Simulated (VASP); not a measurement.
**Lattice of Sn2Ir, functional by functional**

Aim: relax Sn2Ir at several levels of theory and compare the cells. The starting structure is a measured crystal structure from the Crystallography Open Database. The first relaxation on each setting starts from this cell expanded by 3 % in volume.

Main program and level: VASP 6.6.1; Kohn-Sham DFT with plane waves and PAW; PBEsol, LDA, PBE, PBEsol + D3(BJ), r2SCAN and r2SCAN + rVV10.

### Step 1. Starting point

The structure is cubic, space group Fm-3m (No. 225). The conventional cell has a = 6.338 Å, b = 6.338 Å, c = 6.338 Å, α = 90.00°, β = 90.00°, γ = 90.00°. Nearest to Ir lie 8 Sn at 2.74 Å. Nearest to Sn lie 4 Ir at 2.74 Å. Farther neighbours are not listed.

Structure file:

```cif
data_structure
_symmetry_space_group_name_H-M 'P 1'
_symmetry_Int_Tables_number 1
_cell_length_a 4.4816
_cell_length_b 4.4816
_cell_length_c 4.4816
_cell_angle_alpha 60.000
_cell_angle_beta 60.000
_cell_angle_gamma 60.000
_cell_volume 63.65
loop_
_atom_site_label
_atom_site_type_symbol
_atom_site_fract_x
_atom_site_fract_y
_atom_site_fract_z
_atom_site_occupancy
Ir1 Ir 0.00000 0.00000 0.00000 1
Sn2 Sn 0.75000 0.75000 0.75000 1
Sn3 Sn 0.25000 0.25000 0.25000 1
```

### Step 2. Relaxation with PBEsol

PBEsol restores the gradient expansion of exchange and is tuned for the cells of solids. This run starts from the cell of an earlier relaxation, which isn't shown; the restart sets up the plane waves anew.

The input, INCAR:

```
SYSTEM = Sn2Ir
PREC = Accurate
ENCUT = 450
EDIFF = 1E-06
NELM = 100
ISMEAR = 1
SIGMA = 0.15
LREAL = .FALSE.
ALGO = Normal
GGA = PS
NBANDS = 24
LASPH = .TRUE.
LORBIT = 11
LWAVE = .FALSE.
LCHARG = .FALSE.
KPAR = 4
IBRION = 2
NSW = 50
ISIF = 3
EDIFFG = -0.006
```

The input, POSCAR:

```
Sn2Ir
1.0
    0.0000000000      3.1744651465      3.1744651465
    3.1744651465      0.0000000000      3.1744651465
    3.1744651465      3.1744651465      0.0000000000
Ir Sn
1 2
Direct
    0.0000000000      0.0000000000      0.0000000000
    0.7500000000      0.7500000000      0.7500000000
    0.2500000000      0.2500000000      0.2500000000
```

The input, KPOINTS:

```
Automatic mesh
0
Gamma
10 10 10
0 0 0
```

PAW data sets: Ir and Sn_d (PBE family, release 64).

Command:

```bash
mpirun -np 4 vasp_std
```

Output:

```text
[banner, memory and clock lines left out]
running    4 mpi-ranks, on    1 nodes
 distrk:  each k-point on    1 cores,    4 groups
 distr:  one band on    1 cores,    1 groups

 POSCAR found type information on POSCAR IrSn
 POSCAR found :  2 types and       3 ions
|                                                                             |
|               ----> ADVICE to this user running VASP <----                  |
|                                                                             |
|     You enforced a specific xc type in the INCAR file but a different       |
|     [... a line on the potential file left out ...]
|     I HOPE YOU KNOW WHAT YOU ARE DOING!                                     |
|                                                                             |

 LDA part: xc-table for (Slater+PW92), standard interpolation
 POSCAR, INCAR and KPOINTS ok, starting setup
 FFT: planning ... GRIDC
 FFT: planning ... GRID_SOFT
 FFT: planning ... GRID
 WAVECAR not read
 entering main loop
       N       E                     dE             d eps       ncg     rms          rms(c)
DAV:   1     0.324684122102E+03    0.32468E+03   -0.17105E+04  2296   0.214E+03
DAV:   2     0.152001165767E+02   -0.30948E+03   -0.30105E+03  2264   0.519E+02
DAV:   3    -0.187070347295E+02   -0.33907E+02   -0.33644E+02  2856   0.166E+02
DAV:   4    -0.196435490981E+02   -0.93651E+00   -0.93552E+00  2520   0.313E+01
DAV:   5    -0.196720709889E+02   -0.28522E-01   -0.28520E-01  3120   0.510E+00    0.911E+00
DAV:   6    -0.193777151748E+02    0.29436E+00   -0.45680E-01  2544   0.751E+00    0.375E+00
DAV:   7    -0.192747787801E+02    0.10294E+00   -0.15540E-01  3032   0.442E+00    0.201E+00
DAV:   8    -0.192525277494E+02    0.22251E-01   -0.77720E-02  2760   0.255E+00    0.326E-01
DAV:   9    -0.192521370109E+02    0.39074E-03   -0.72870E-03  2728   0.117E+00    0.763E-02
DAV:  10    -0.192521942568E+02   -0.57246E-04   -0.56888E-04  2696   0.342E-01    0.554E-02
DAV:  11    -0.192522342215E+02   -0.39965E-04   -0.69272E-05  2824   0.892E-02    0.107E-02
DAV:  12    -0.192522370943E+02   -0.28729E-05   -0.57522E-06  2304   0.161E-02    0.525E-03
DAV:  13    -0.192522369031E+02    0.19129E-06   -0.63167E-07  1792   0.714E-03
   1 F= -.19252237E+02 E0= -.19251678E+02  d E =-.192522E+02
 curvature:   0.00 expect dE= 0.000E+00 dE for cont linesearch  0.000E+00
 trial: gam= 0.00000 g(F)=  0.414E-47 g(S)=  0.227E-05 ort = 0.000E+00 (trialstep = 0.100E+01)
 search vector abs. value=  0.227E-05
 reached required accuracy - stopping structural energy minimisation
```

Run time: 6.8 s. Hardware: 4 MPI ranks of Intel Xeon 6975P-C (Granite Rapids), shared host; peak memory 0.81 GiB; 25 s of CPU time.

The logs omit lines about the potential files and the build; timing stands in the text.

OUTCAR, selected parts (step 2):

```text
ion  position               nearest neighbor table
   1  0.000  0.000  0.000-   2 2.75   3 2.75   2 2.75   2 2.75   2 2.75   3 2.75   3 2.75   3 2.75

  LATTYP: Found a face centered cubic cell.
 ALAT       =     6.3489302930

 Subroutine GETGRP returns: Found 48 space group operations
 (whereof 48 operations were pure point group operations)

The static configuration has the point symmetry O_h .

 Found     47 irreducible k-points:

   k-points           NKPTS =     47   k-points in BZ     NKDIM =     47   number of bands    NBANDS=     24

   dimension x,y,z NGX =    32 NGY =   32 NGZ =   32
   dimension x,y,z NGXF=    64 NGYF=   64 NGZF=   64

   ENCUT  =  450.0 eV  33.07 Ry    5.75 a.u.   7.77  7.77  7.77*2*pi/ulx,y,z

   NELECT =      37.0000    total number of electrons

 k-points in reciprocal lattice and weights: Automatic mesh
   0.00000000  0.00000000  0.00000000       0.001
   0.10000000  0.00000000  0.00000000       0.008
   0.20000000  0.00000000  0.00000000       0.008
   0.30000000  0.00000000  0.00000000       0.008
   0.40000000  0.00000000  0.00000000       0.008
   0.50000000  0.00000000  0.00000000       0.004
   0.10000000  0.10000000  0.00000000       0.006
   0.20000000  0.10000000  0.00000000       0.024
   0.30000000  0.10000000  0.00000000       0.024
[...]
-0.30000000  0.40000000  0.20000000       0.024
  -0.30000000  0.50000000  0.20000000       0.012

 average (electrostatic) potential at core
       1 -48.7875       2 -97.8207       3 -97.8207

 E-fermi :   8.7895

 k-point     1 :       0.0000    0.0000    0.0000
  band No.  band energies     occupation
    ...
     13       4.4163      2.00000
     14       4.4163      2.00000
     15       6.5639      2.00000
     16       6.6750      2.00000
     17       6.6750      2.00000
     18      12.3871      0.00000
     19      12.3871      0.00000
     20      12.3871      0.00000
     21      12.7120      0.00000
     22      12.7120      0.00000
    ...

 k-point     2 :       0.1000    0.0000    0.0000
  band No.  band energies     occupation
    ...
     13       4.4799      2.00000
     14       4.4799      2.00000
     15       6.6274      2.00000
     16       6.6274      2.00000
     17       7.1179      2.00000
     18      10.6919     -0.00000
     19      11.6806     -0.00000
     20      11.6806     -0.00000
     21      12.7305      0.00000
     22      12.9191      0.00000
    ...

 k-point     3 :       0.2000    0.0000    0.0000
  band No.  band energies     occupation
    ...
     13       4.6482      2.00000
     14       4.6482      2.00000
     15       6.5326      2.00000
     16       6.5326      2.00000
     17       7.9442      2.00000
     18       9.0653     -0.02603
     19      10.7415     -0.00000
     20      10.7415     -0.00000
     21      12.1806      0.00000
     22      12.9505      0.00000
    ...

  Total       -0.0068668     -0.0068668     -0.0068668     -0.0000000     -0.0000000      0.0000000
  in kB       -0.1719593     -0.1719593     -0.1719593     -0.0000000     -0.0000000      0.0000000
  external PRESSURE =      -0.1719593 kB  Pullay stress =       0.0000000 kB

  energy-cutoff  :      450.00
  volume of cell :       63.98
      direct lattice vectors                 reciprocal lattice vectors
     0.000000000  3.174465146  3.174465146    -0.157506848  0.157506848  0.157506848
     3.174465146  0.000000000  3.174465146     0.157506848 -0.157506848  0.157506848
     3.174465146  3.174465146  0.000000000     0.157506848  0.157506848 -0.157506848

 POSITION                                       TOTAL-FORCE (eV/Angst)
 -----------------------------------------------------------------------------------
      0.00000      0.00000      0.00000         0.000000      0.000000      0.000000
      4.76170      4.76170      4.76170         0.000000      0.000000      0.000000
      1.58723      1.58723      1.58723        -0.000000     -0.000000     -0.000000
 -----------------------------------------------------------------------------------
    total drift:                               -0.000000     -0.000000      0.000000

  FREE ENERGIE OF THE ION-ELECTRON SYSTEM (eV)
  ---------------------------------------------------
  free  energy   TOTEN  =       -19.2522369031 eV

  energy  without entropy=      -19.2505597356  energy(sigma->0) =      -19.25167785

 reached required accuracy - stopping structural energy minimisation

 total charge
# of ion       s       p       d       tot
------------------------------------------
    1        0.657   0.548   7.246   8.451
    2        1.127   1.143  10.062  12.332
    3        1.127   1.143  10.062  12.332
--------------------------------------------------
tot          2.911   2.833  27.370  33.114

[... 3 further parts left out ...]
```

This run has no spin polarisation. Its electron count is odd, so without a moment it is a metal by construction. The PAW data sets were made with PBE, which is usual practice but a small mismatch for other functionals. The run keeps the 48 symmetry operations of its start, so it cannot find a distortion of lower symmetry.

With PBEsol the relaxed cell holds 21.327 Å³ an atom, +0.52 % against the measured cell, with a = 6.349 Å.

### Step 3. Relaxation with LDA

LDA, the lowest rung, knows the local density alone. This run starts from the cell of an earlier relaxation, which isn't shown; the restart sets up the plane waves anew.

Changes to INCAR since step 2:

```diff
@@ -9,3 +9,3 @@
 ALGO = Normal
-GGA = PS
+GGA = CA
 NBANDS = 24
```

The input, POSCAR:

```
Sn2Ir
1.0
    0.0000000000      3.1547653343      3.1547653343
    3.1547653343      0.0000000000      3.1547653343
    3.1547653343      3.1547653343      0.0000000000
Ir Sn
1 2
Direct
    0.0000000000      0.0000000000      0.0000000000
    0.7500000000      0.7500000000      0.7500000000
    0.2500000000      0.2500000000      0.2500000000
```

KPOINTS is that of step 2.

PAW data sets: Ir and Sn_d (LDA family, release 64).

Command:

```bash
mpirun -np 4 vasp_std
```

Output:

```text
[banner, memory and clock lines left out]
running    4 mpi-ranks, on    1 nodes
[...]
LDA part: xc-table for (Slater(with rela. corr.)+CA(PZ))
 , standard interpolation
 POSCAR, INCAR and KPOINTS ok, starting setup
[...]
entering main loop
       N       E                     dE             d eps       ncg     rms          rms(c)
DAV:   1     0.334790353382E+03    0.33479E+03   -0.17039E+04  2288   0.217E+03
DAV:   2     0.162066760265E+02   -0.31858E+03   -0.31041E+03  2264   0.529E+02
DAV:   3    -0.196375124964E+02   -0.35844E+02   -0.35525E+02  2912   0.171E+02
DAV:   4    -0.206667301139E+02   -0.10292E+01   -0.10288E+01  2504   0.330E+01
[...]
DAV:  10    -0.202534426293E+02    0.43399E-04   -0.28652E-04  2808   0.199E-01    0.510E-02
DAV:  11    -0.202534510546E+02   -0.84252E-05   -0.30499E-05  2872   0.567E-02    0.821E-03
DAV:  12    -0.202534515199E+02   -0.46537E-06   -0.24026E-06  2392   0.154E-02
   1 F= -.20253452E+02 E0= -.20252849E+02  d E =-.202535E+02
[...]
reached required accuracy - stopping structural energy minimisation
```

Wall time 5.2 s (4 MPI ranks); peak memory 0.73 GiB.

From OUTCAR (step 3):

```text
  Total       -0.0095637     -0.0095637     -0.0095637      0.0000000     -0.0000000      0.0000000
  in kB       -0.2440078     -0.2440078     -0.2440078      0.0000000     -0.0000000      0.0000000
  external PRESSURE =      -0.2440078 kB  Pullay stress =       0.0000000 kB

 POSITION                                       TOTAL-FORCE (eV/Angst)
 -----------------------------------------------------------------------------------
      0.00000      0.00000      0.00000        -0.000000     -0.000000     -0.000000
      4.73215      4.73215      4.73215         0.000000      0.000000      0.000000
      1.57738      1.57738      1.57738        -0.000000     -0.000000     -0.000000
 -----------------------------------------------------------------------------------
    total drift:                               -0.000000     -0.000000      0.000000

  FREE ENERGIE OF THE ION-ELECTRON SYSTEM (eV)
  ---------------------------------------------------
  free  energy   TOTEN  =       -20.2534515199 eV

  energy  without entropy=      -20.2516429083  energy(sigma->0) =      -20.25284865

[... 2 parts as in an earlier step ...]

[... 2 further parts left out ...]
[key lines of the parts left out:]
E-fermi :   8.9921
```

With LDA the relaxed cell holds 20.932 Å³ an atom, -1.34 % against the measured cell, with a = 6.310 Å. That is -1.85 % from PBEsol.

### Step 4. Relaxation with PBE

PBE, the usual starting point, adds the gradient of the density. This run starts from the cell of an earlier relaxation, which isn't shown; the restart sets up the plane waves anew.

Changes to INCAR since step 3:

```diff
@@ -9,3 +9,3 @@
 ALGO = Normal
-GGA = CA
+GGA = PE
 NBANDS = 24
```

The input, POSCAR:

```
Sn2Ir
1.0
    0.0000000000      3.2170658722      3.2170658722
    3.2170658722      0.0000000000      3.2170658722
    3.2170658722      3.2170658722      0.0000000000
Ir Sn
1 2
Direct
    0.0000000000      0.0000000000      0.0000000000
    0.7500000000      0.7500000000      0.7500000000
    0.2500000000      0.2500000000      0.2500000000
```

KPOINTS is that of step 3.

PAW data sets: Ir and Sn_d (PBE family, release 64).

Command:

```bash
mpirun -np 4 vasp_std
```

Output:

```text
[banner, memory and clock lines left out]
running    4 mpi-ranks, on    1 nodes
[...]
LDA part: xc-table for (Slater+PW92), standard interpolation
 POSCAR, INCAR and KPOINTS ok, starting setup
[...]
entering main loop
       N       E                     dE             d eps       ncg     rms          rms(c)
DAV:   1     0.323501322461E+03    0.32350E+03   -0.17046E+04  2296   0.210E+03
DAV:   2     0.165539182527E+02   -0.30695E+03   -0.29921E+03  2280   0.511E+02
DAV:   3    -0.167219938232E+02   -0.33276E+02   -0.32875E+02  2824   0.163E+02
DAV:   4    -0.176673800281E+02   -0.94539E+00   -0.93557E+00  2512   0.311E+01
[...]
DAV:  11    -0.173861865961E+02   -0.81537E-04   -0.11761E-04  2728   0.929E-02    0.103E-02
DAV:  12    -0.173861936630E+02   -0.70669E-05   -0.13921E-05  2192   0.199E-02    0.859E-03
DAV:  13    -0.173861934922E+02    0.17075E-06   -0.99660E-07  2080   0.102E-02
   1 F= -.17386193E+02 E0= -.17385668E+02  d E =-.173862E+02
[...]
reached required accuracy - stopping structural energy minimisation
```

Run time: 6.8 s. Hardware: 4 MPI ranks; peak memory 0.8 GiB; 25 s of CPU time.

Parts of OUTCAR (step 4):

```text
  Total       -0.0036413     -0.0036413     -0.0036413      0.0000000      0.0000000     -0.0000000
  in kB       -0.0876113     -0.0876113     -0.0876113      0.0000000      0.0000000     -0.0000000
  external PRESSURE =      -0.0876113 kB  Pullay stress =       0.0000000 kB

 POSITION                                       TOTAL-FORCE (eV/Angst)
 -----------------------------------------------------------------------------------
      0.00000      0.00000      0.00000         0.000000     -0.000000      0.000000
      4.82560      4.82560      4.82560         0.000000      0.000000     -0.000000
      1.60853      1.60853      1.60853        -0.000000     -0.000000      0.000000
 -----------------------------------------------------------------------------------
    total drift:                               -0.000000     -0.000000      0.000000

  FREE ENERGIE OF THE ION-ELECTRON SYSTEM (eV)
  ---------------------------------------------------
  free  energy   TOTEN  =       -17.3861934922 eV

  energy  without entropy=      -17.3846158370  energy(sigma->0) =      -17.38566761

[... 2 parts as in an earlier step ...]

[... 2 further parts left out ...]
[key lines of the parts left out:]
E-fermi :   8.4333
```

With PBE the relaxed cell holds 22.197 Å³ an atom, +4.62 % against the measured cell, with a = 6.434 Å. That is +4.08 % from PBEsol.

### Step 5. Relaxation with PBEsol + D3(BJ)

D3 with Becke-Johnson damping keeps a finite attraction at short range. This run starts from the cell of an earlier relaxation, which isn't shown; the restart sets up the plane waves anew.

Changes to INCAR since step 4:

```diff
@@ -9,3 +9,4 @@
 ALGO = Normal
-GGA = PE
+GGA = PS
+IVDW = 12
 NBANDS = 24
```

The input, POSCAR:

```
Sn2Ir
1.0
    0.0000000000      3.1447660707      3.1447660707
    3.1447660707      0.0000000000      3.1447660707
    3.1447660707      3.1447660707      0.0000000000
Ir Sn
1 2
Direct
    0.0000000000      0.0000000000      0.0000000000
    0.7500000000      0.7500000000      0.7500000000
    0.2500000000      0.2500000000      0.2500000000
```

KPOINTS is that of step 4.

Command:

```bash
mpirun -np 4 vasp_std
```

Output:

```text
[banner, memory and clock lines left out]
running    4 mpi-ranks, on    1 nodes
[...]
[... a notice as in an earlier step ...]

 LDA part: xc-table for (Slater+PW92), standard interpolation
 POSCAR, INCAR and KPOINTS ok, starting setup
[...]
entering main loop
       N       E                     dE             d eps       ncg     rms          rms(c)
DAV:   1     0.325407691359E+03    0.32541E+03   -0.17035E+04  2296   0.218E+03
DAV:   2     0.154640707462E+02   -0.30994E+03   -0.30243E+03  2272   0.522E+02
DAV:   3    -0.186750858191E+02   -0.34139E+02   -0.33734E+02  2856   0.166E+02
DAV:   4    -0.196313165966E+02   -0.95623E+00   -0.95538E+00  2512   0.316E+01
[...]
DAV:  11    -0.192307475715E+02   -0.39361E-04   -0.67877E-05  2648   0.919E-02    0.937E-03
DAV:  12    -0.192307489706E+02   -0.13991E-05   -0.52895E-06  2424   0.192E-02    0.549E-03
DAV:  13    -0.192307488460E+02    0.12457E-06   -0.54702E-07  1752   0.702E-03
   1 F= -.20747394E+02 E0= -.20746789E+02  d E =-.207474E+02
[...]
reached required accuracy - stopping structural energy minimisation
```

Elapsed: 6.4 s, on 4 MPI ranks; peak memory 0.85 GiB.

Parts of OUTCAR (step 5):

```text
 Edisp (eV)   -1.51665

  Total       0.00071     0.00071     0.00071     0.00000    -0.00000     0.00000
  in kB       0.01822     0.01822     0.01822     0.00000    -0.00000     0.00000
  external pressure =        0.02 kB  Pullay stress =        0.00 kB

 POSITION                                       TOTAL-FORCE (eV/Angst)
 -----------------------------------------------------------------------------------
      0.00000      0.00000      0.00000         0.000000     -0.000000      0.000000
      4.71715      4.71715      4.71715        -0.000000      0.000000      0.000000
      1.57238      1.57238      1.57238         0.000000     -0.000000     -0.000000
 -----------------------------------------------------------------------------------
    total drift:                               -0.000000     -0.000000      0.000000

  FREE ENERGIE OF THE ION-ELECTRON SYSTEM (eV)
  ---------------------------------------------------
  free  energy   TOTEN  =       -20.7473943435 eV

  energy  without entropy=      -20.7455780188  energy(sigma->0) =      -20.74678890

[... 2 parts as in an earlier step ...]

[... 2 further parts left out ...]
[key lines of the parts left out:]
E-fermi :   9.1827
```

With PBEsol + D3(BJ) the relaxed cell holds 20.734 Å³ an atom, -2.28 % against the measured cell, with a = 6.290 Å. That is -2.78 % from PBEsol.

(Part 1 of 2 ends here.)

[Lines on the potential files, build, host, timing and source positions are cut from VASP's logs without a mark.]

[Logs are printed without paths, hosts, clocks, repeated set-up lines and the standing remarks that a program may print on its own settings, such as how far it seeks lower states.]

[Hosts, paths, dates, database ids (printed as entryN), source tags and the programs' standing remarks are cut or masked in the printed files.]
